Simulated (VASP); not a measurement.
# KB6H6 (Fm-3) in VASP: electric field gradients with r2SCAN

Aim: the electric field gradients of KB6H6 with r2SCAN.

All numbers are computed with VASP 6.6.1; they aren't measurements. Logs are shortened: lines on timing, memory, paths and dates and some standing lists are left out, and cuts for length are marked.

## Step 1: The cell of the first run

The structure is cubic, space group Fm-3 (No. 202). The conventional cell has a = 10.538 Å, b = 10.538 Å, c = 10.538 Å, α = 90.00°, β = 90.00°, γ = 90.00°. K (site symmetry 23) has 12 H at 2.88 Å and 12 B at 3.38 Å within 3.8 Å. B (site symmetry m) has 1 H at 1.20 Å within 1.6 Å. Within 1.6 Å of H (site symmetry m) lie 1 B at 1.20 Å.

## Step 2: Electric field gradients, r2SCAN

POSCAR

```
KB6H6
1.0
    0.0000000000      5.2688082900      5.2688082900
    5.2688082900      0.0000000000      5.2688082900
    5.2688082900      5.2688082900      0.0000000000
K B H
2 12 12
Direct
    0.7500000000      0.7500000000      0.7500000000
    0.2500000000      0.2500000000      0.2500000000
    0.2204306600      0.0527805000      0.7795693400
    0.0527805000      0.2204306600      0.9472195000
    0.9472195000      0.0527805000      0.2204306600
    0.2204306600      0.9472195000      0.0527805000
    0.0527805000      0.9472195000      0.7795693400
    0.2204306600      0.7795693400      0.9472195000
    0.9472195000      0.2204306600      0.7795693400
    0.7795693400      0.0527805000      0.9472195000
    0.7795693400      0.2204306600      0.0527805000
    0.7795693400      0.9472195000      0.2204306600
    0.9472195000      0.7795693400      0.0527805000
    0.0527805000      0.7795693400      0.2204306600
    0.0928700100      0.3760319700      0.9071299900
    0.3760319700      0.0928700100      0.6239680300
    0.9071299900      0.0928700100      0.3760319700
    0.3760319700      0.9071299900      0.0928700100
    0.0928700100      0.9071299900      0.6239680300
    0.3760319700      0.6239680300      0.9071299900
    0.9071299900      0.3760319700      0.6239680300
    0.6239680300      0.0928700100      0.9071299900
    0.6239680300      0.3760319700      0.0928700100
    0.6239680300      0.9071299900      0.3760319700
    0.9071299900      0.6239680300      0.0928700100
    0.0928700100      0.6239680300      0.3760319700
```

INCAR.step1

```
SYSTEM = KB6H6
  ALGO = Normal
  EDIFF = 1E-4
  ENCUT = 520
  GGA = PE
  ISMEAR = -1
  LASPH = .True.
  LCHARG = .False.
  LREAL = Auto
  LWAVE = .True.
  NBANDS = 52
  NELM = 100
  PREC = Accurate
  SIGMA = 0.05
```

INCAR.step2

```
SYSTEM = KB6H6
  ALGO = Normal
  EDIFF = 1E-8
  ENCUT = 520
  ISIF = 2
  ISMEAR = -1
  ISTART = 1
  LASPH = .True.
  LCHARG = .False.
  LEFG = .True.
  LMIXTAU = .True.
  LREAL = Auto
  LWAVE = .False.
  METAGGA = R2SCAN
  NBANDS = 52
  NELM = 100
  PREC = Accurate
  SIGMA = 0.05
```

KPOINTS

```
k-points
0
Gamma
  6 6 6
  0 0 0
```

Potentials or basis: VASP PAW PBE potentials, release 64 (K_sv, B, H).

Launch:

```sh
$ cat potpaw_PBE.64/K_sv/POTCAR potpaw_PBE.64/B/POTCAR potpaw_PBE.64/H/POTCAR > POTCAR
$ cp INCAR.step1 INCAR
$ mpirun -np 1 vasp_std > vasp.out
$ cp INCAR.step2 INCAR
$ mpirun -np 1 vasp_std > vasp.out
```

OUTCAR:

```text
SYSTEM = KB6H6
   EDIFF = 1E-8
   ENCUT = 520
   ISIF = 2
   ISMEAR = -1
   ISTART = 1
   LASPH = .True.
   LREAL = Auto
   METAGGA = R2SCAN
   NELM = 100
   PREC = Accurate

 ion  position               nearest neighbor table
   1  0.750  0.750  0.750-
   2  0.250  0.250  0.250-
   3  0.220  0.053  0.780-  16 1.20   4 1.77   7 1.78   8 1.78   9 1.78   6 1.78
   4  0.053  0.220  0.947-  15 1.20   3 1.77   6 1.78   9 1.78  11 1.78   5 1.78
   5  0.947  0.053  0.220-  17 1.20  11 1.77   4 1.78  12 1.78  14 1.78   6 1.78
   6  0.220  0.947  0.053-  18 1.20  14 1.77   5 1.78   8 1.78   3 1.78   4 1.78
   7  0.053  0.947  0.780-  19 1.20   8 1.77   9 1.78  10 1.78  13 1.78   3 1.78
   8  0.220  0.780  0.947-  20 1.20   7 1.77   3 1.78  13 1.78  14 1.78   6 1.78
   9  0.947  0.220  0.780-  21 1.20  10 1.77   7 1.78   3 1.78  11 1.78   4 1.78
  10  0.780  0.053  0.947-  22 1.20   9 1.77  11 1.78  12 1.78  13 1.78   7 1.78
  11  0.780  0.220  0.053-  23 1.20   5 1.77   9 1.78  10 1.78  12 1.78   4 1.78
  12  0.780  0.947  0.220-  24 1.20  13 1.77  11 1.78   5 1.78  14 1.78  10 1.78
  13  0.947  0.780  0.053-  25 1.20  12 1.77  10 1.78   7 1.78  14 1.78   8 1.78
  14  0.053  0.780  0.220-  26 1.20   6 1.77   8 1.78  12 1.78  13 1.78   5 1.78
  15  0.093  0.376  0.907-   4 1.20
  16  0.376  0.093  0.624-   3 1.20
  17  0.907  0.093  0.376-   5 1.20
  18  0.376  0.907  0.093-   6 1.20
  19  0.093  0.907  0.624-   7 1.20
  20  0.376  0.624  0.907-   8 1.20
  21  0.907  0.376  0.624-   9 1.20
  22  0.624  0.093  0.907-  10 1.20
  23  0.624  0.376  0.093-  11 1.20
  24  0.624  0.907  0.376-  12 1.20
  25  0.907  0.624  0.093-  13 1.20
  26  0.093  0.624  0.376-  14 1.20

  LATTYP: Found a face centered cubic cell.
 ALAT       =    10.5376165800

  Lattice vectors:

 A1 = (   0.0000000000,   5.2688082900,   5.2688082900)
 A2 = (   5.2688082900,   0.0000000000,   5.2688082900)
 A3 = (   5.2688082900,   5.2688082900,   0.0000000000)

Analysis of symmetry for initial positions (statically):
=====================================================================
 Subroutine PRICEL returns:
 Original cell was already a primitive cell.

 Routine SETGRP: Setting up the symmetry group for a
 face centered cubic supercell.

 Subroutine GETGRP returns: Found 24 space group operations
 (whereof 24 operations were pure point group operations)
 out of a pool of 48 trial point group operations.

The static configuration has the point symmetry T_h .

Analysis of symmetry for dynamics (positions and initial velocities):
=====================================================================
 Subroutine PRICEL returns:
 Original cell was already a primitive cell.

 Routine SETGRP: Setting up the symmetry group for a
 face centered cubic supercell.

 Subroutine GETGRP returns: Found 24 space group operations
 (whereof 24 operations were pure point group operations)
 out of a pool of 48 trial point group operations.

The dynamic configuration has the point symmetry T_h .

 Subroutine INISYM returns: Found 24 space group operations
 (whereof 24 operations are pure point group operations),
 and found     1 'primitive' translations

----------------------------------------------------------------------------------------

                                     Primitive cell

  volume of cell :     292.5278

  direct lattice vectors                    reciprocal lattice vectors
     0.000000000  5.268808290  5.268808290    -0.094898120  0.094898120  0.094898120
     5.268808290  0.000000000  5.268808290     0.094898120 -0.094898120  0.094898120
     5.268808290  5.268808290  0.000000000     0.094898120  0.094898120 -0.094898120

  length of vectors
     7.451220141  7.451220141  7.451220141     0.164368365  0.164368365  0.164368365

  position of ions in fractional coordinates (direct lattice)
     0.750000000  0.750000000  0.750000000
     0.250000000  0.250000000  0.250000000
     0.220430660  0.052780500  0.779569340
     0.052780500  0.220430660  0.947219500
[... 121 lines left out ...]
   NFREE  =      0    steps in history (QN), initial steepest desc. (CG)
   ISIF   =      2    stress and relaxation
   ISYM   =      2    0-nonsym 1-usesym 2-fastsym
   POTIM  = 0.5000    time-step for ionic-motion
   TEBEG  =    0.0;   TEEND  =   0.0 temperature during run
   PSTRESS=    0.0 pullay stress
   NELECT =      66.0000    total number of electrons
   NUPDOWN=      -1.0000    fix difference up-down
   EMIN   =  10.00;   EMAX   =-10.00  energy-range for DOS
   EFERMI =   0.00;   METHOD = LEGACY
   ISMEAR =    -1;   SIGMA  =   0.05  broadening in eV -4-tet -1-fermi 0-gaus
   EFERMI_NEDOS =   21; number of points for ismear=-14 and -15
   IALGO  =     38    algorithm
   IMIX   =      4    mixing-type and parameters
     AMIX     =   0.40;   BMIX     =  1.00
     AMIX_MAG =   1.60;   BMIX_MAG =  1.00
  volume/ion in A,a.u.               =      11.25        75.93
  Fermi-wavevector in a.u.,A,eV,Ry     =   0.996630  1.883357 13.514264  0.993270
  Thomas-Fermi vector in A             =   2.128731
   LORBIT       =      0    0 simple, 1 ext, 2 COOP (PROOUT), +10 PAW based schemes
   METAGGA = R2SCAN    functional components
   LHFCALC =     F    Hartree Fock is set to
   AEXX    =    0.0000 exact exchange contribution
   IVDW    =     0    specifies the selected vdW correction
   LEPSILON=     F    determine dielectric tensor
   LRPA    =     F    only Hartree local field effects (RPA)
 non-spin polarized calculation
  energy-cutoff  :      520.00
  volume of cell :      292.53
 maximum number of plane-waves:      7902
   NGX = 27   NGY = 27   NGZ = 27

 number of electron      66.0000003 magnetization

 Free energy of the ion-electron system (eV)
  ---------------------------------------------------
  ext. energy  EPLUGINS =         0.00000000
  ---------------------------------------------------
  free energy    TOTEN  =      -152.23343263 eV

  energy without entropy =     -152.23343263  energy(sigma->0) =     -152.23343263

 E-fermi :  -1.3361     XC(G=0):  -7.9864

 val. band max:       -2.6580881309   @ k =  -0.3333   0.5000   0.1667
 cond. band min:       3.4676030316   @ k =   0.0000   0.0000   0.0000
 fundamental gap:      6.1256911625
 Fermi energy:        -1.3360836263

 k-point     1 :       0.0000    0.0000    0.0000
  band No.  band energies     occupation
      1     -31.5157      2.00000
      2     -31.5145      2.00000
      3     -15.6883      2.00000
      4     -14.2721      2.00000
      5     -14.2721      2.00000
      6     -14.2721      2.00000
[... 853 lines left out ...]
     44       6.7880      0.00000
     45       6.8468      0.00000
 [bands above 45 left out]

------------------------ aborting loop because EDIFF is reached ----------------------------------------

  FORCE on cell =-STRESS in cart. coord.  units (eV):
  Direction    XX          YY          ZZ          XY          YZ          ZX
  --------------------------------------------------------------------------------------
  -------------------------------------------------------------------------------------
  Total       -0.3077964     -0.3077964     -0.3077964      0.0000000     -0.0000000      0.0000000
  in kB       -1.6858032     -1.6858032     -1.6858032      0.0000000     -0.0000000      0.0000000
  external PRESSURE =      -1.6858032 kB  Pullay stress =       0.0000000 kB

 VOLUME and BASIS-vectors are now :
 -----------------------------------------------------------------------------
  energy-cutoff  :      520.00
  volume of cell :      292.53
      direct lattice vectors                 reciprocal lattice vectors
     0.000000000  5.268808290  5.268808290    -0.094898120  0.094898120  0.094898120
     5.268808290  0.000000000  5.268808290     0.094898120 -0.094898120  0.094898120
     5.268808290  5.268808290  0.000000000     0.094898120  0.094898120 -0.094898120

 POSITION                                       TOTAL-FORCE (eV/Angst)
 -----------------------------------------------------------------------------------
      7.90321      7.90321      7.90321         0.000000      0.000000     -0.000000
      2.63440      2.63440      2.63440         0.000000      0.000000     -0.000000
      4.38549      5.26881      1.43950         0.000977      0.000000     -0.019362
      6.15212      5.26881      1.43950        -0.000977      0.000000     -0.019362
      1.43950      6.15212      5.26881        -0.019362     -0.000977     -0.000000
      5.26881      1.43950      6.15212         0.000000     -0.019362     -0.000977
[... 18 lines left out ...]
      3.77688      5.26881      8.06706        -0.001961      0.000000     -0.003264
      5.26881      2.47055      3.77688         0.000000      0.003264     -0.001961
 -----------------------------------------------------------------------------------
    total drift:                               -0.000000     -0.000000      0.000000

  FREE ENERGIE OF THE ION-ELECTRON SYSTEM (eV)
  ---------------------------------------------------
  free  energy   TOTEN  =      -152.2334326325 eV

  energy  without entropy=     -152.2334326325  energy(sigma->0) =     -152.23343263

 Electric field gradients (V/A^2)
---------------------------------------------------------------------
 ion       V_xx      V_yy      V_zz      V_xy      V_xz      V_yz
---------------------------------------------------------------------
   1      -0.000     0.000     0.000     0.001     0.001     0.001
   2      -0.000     0.000     0.000     0.001     0.001     0.001
   3       0.419     5.230    -5.649     0.000     6.445     0.000
   4       0.419     5.230    -5.649     0.000    -6.445     0.000
   5      -5.649     0.419     5.230    -6.445     0.000     0.000
   6       5.230    -5.649     0.419     0.000     0.000    -6.445
[... 18 lines left out ...]
  25      -2.383    -9.241    11.624    -0.001    13.246    -0.001
  26      -9.241    11.624    -2.383    -0.001    -0.001   -13.248
---------------------------------------------------------------------

 Electric field gradients after diagonalization (V/A^2)
 (convention: |V_zz| > |V_xx| > |V_yy|)
----------------------------------------------------------------------
 ion       V_xx      V_yy      V_zz     asymmetry (V_yy - V_xx)/ V_zz
----------------------------------------------------------------------
   1      -0.001    -0.001     0.001       0.000
   2      -0.001    -0.001     0.001       0.000
   3       5.230     4.509    -9.739       0.074
   4       5.230     4.509    -9.738       0.074
   5       5.230     4.509    -9.738       0.074
   6       5.230     4.509    -9.738       0.074
[... 18 lines left out ...]
  25     -10.364    -9.241    19.604       0.057
  26     -10.364    -9.241    19.606       0.057
----------------------------------------------------------------------

           NMR quadrupolar parameters

 Cq : quadrupolar parameter    Cq=e*Q*V_zz/h
 eta: asymmetry parameters     (V_yy - V_xx)/ V_zz
 Q  : nuclear electric quadrupole moment in mb (millibarn)
----------------------------------------------------------------------
 ion       Cq(MHz)       eta       Q (mb)
----------------------------------------------------------------------
   1       0.000       0.000       1.000
   2       0.000       0.000       1.000
   3      -0.024       0.074       1.000
   4      -0.024       0.074       1.000
   5      -0.024       0.074       1.000
   6      -0.024       0.074       1.000
[... 18 lines left out ...]
  25       0.047       0.057       1.000
  26       0.047       0.057       1.000
----------------------------------------------------------------------
```

It took 19 min on 1 thread of Intel Xeon Platinum 8488C (Sapphire Rapids), shared host; peak memory 0.57 GiB.

What came out:

* Free energy: -152.2334 eV
* Pressure: -0.2 GPa
* Largest force: 0.019 eV/Å
* Band gap on the k mesh: 6.13 eV (least direct gap 6.29 eV)
* Largest electric field gradient by atom: K -0.0; B -9.7; H +19.6 V/Å²

Forces on the atoms (eV/Å):
```
K    0.000  0.000  0.000
K    0.000  0.000  0.000
B    0.001  0.000 -0.019
B   -0.001  0.000 -0.019
B   -0.019 -0.001  0.000
B    0.000 -0.019 -0.001
B    0.019  0.001  0.000
B    0.019 -0.001  0.000
B    0.000  0.019 -0.001
B    0.000  0.019  0.001
B   -0.019  0.001  0.000
B   -0.001  0.000  0.019
B    0.001  0.000  0.019
B    0.000 -0.019  0.001
H    0.002  0.000  0.003
H   -0.002  0.000  0.003
H    0.003  0.002  0.000
H    0.000  0.003  0.002
H   -0.003 -0.002  0.000
H   -0.003  0.002  0.000
H    0.000 -0.003  0.002
H    0.000 -0.003 -0.002
H    0.003 -0.002  0.000
H    0.002  0.000 -0.003
H   -0.002  0.000 -0.003
H    0.000  0.003 -0.002
```

Levels at points of the mesh, in eV from the valence-band top:
| k point | band 31 | band 32 | band 33 | band 34 | band 35 | band 36 |
| --- | --- | --- | --- | --- | --- | --- |
| (0.00, 0.00, 0.00) | -0.16 | -0.16 | -0.16 | 6.13 | 7.21 | 7.44 |
| (0.50, 0.00, 0.00) | -0.18 | -0.06 | -0.06 | 7.12 | 7.32 | 7.35 |
| (0.50, 0.50, 0.00) | -0.12 | -0.09 | -0.01 | 7.00 | 7.09 | 7.31 |

Electric field gradients, principal values (V/Å²):
```tsv
atom	least	middle	greatest (by size)
1 K	-0.001	-0.001	0.001
2 K	-0.001	-0.001	0.001
3 B	4.509	5.230	-9.739
4 B	4.509	5.230	-9.738
5 B	4.509	5.230	-9.738
6 B	4.509	5.230	-9.738
7 B	4.509	5.230	-9.738
8 B	4.509	5.230	-9.739
9 B	4.509	5.230	-9.739
10 B	4.509	5.230	-9.738
11 B	4.509	5.230	-9.739
12 B	4.509	5.230	-9.739
13 B	4.509	5.230	-9.738
14 B	4.509	5.230	-9.739
15 H	-9.241	-10.364	19.604
16 H	-9.241	-10.364	19.606
17 H	-9.241	-10.364	19.604
18 H	-9.241	-10.364	19.604
19 H	-9.241	-10.364	19.604
20 H	-9.241	-10.364	19.606
21 H	-9.241	-10.364	19.606
22 H	-9.241	-10.364	19.604
23 H	-9.241	-10.364	19.606
24 H	-9.241	-10.364	19.606
25 H	-9.241	-10.364	19.604
26 H	-9.241	-10.364	19.606
```

Caveat: without QUAD_EFG the Cq values of the log hold for a quadrupole moment of 1 mb, not for the nuclei; the PAW data sets were made with another functional, which shifts forces and pressure a little.
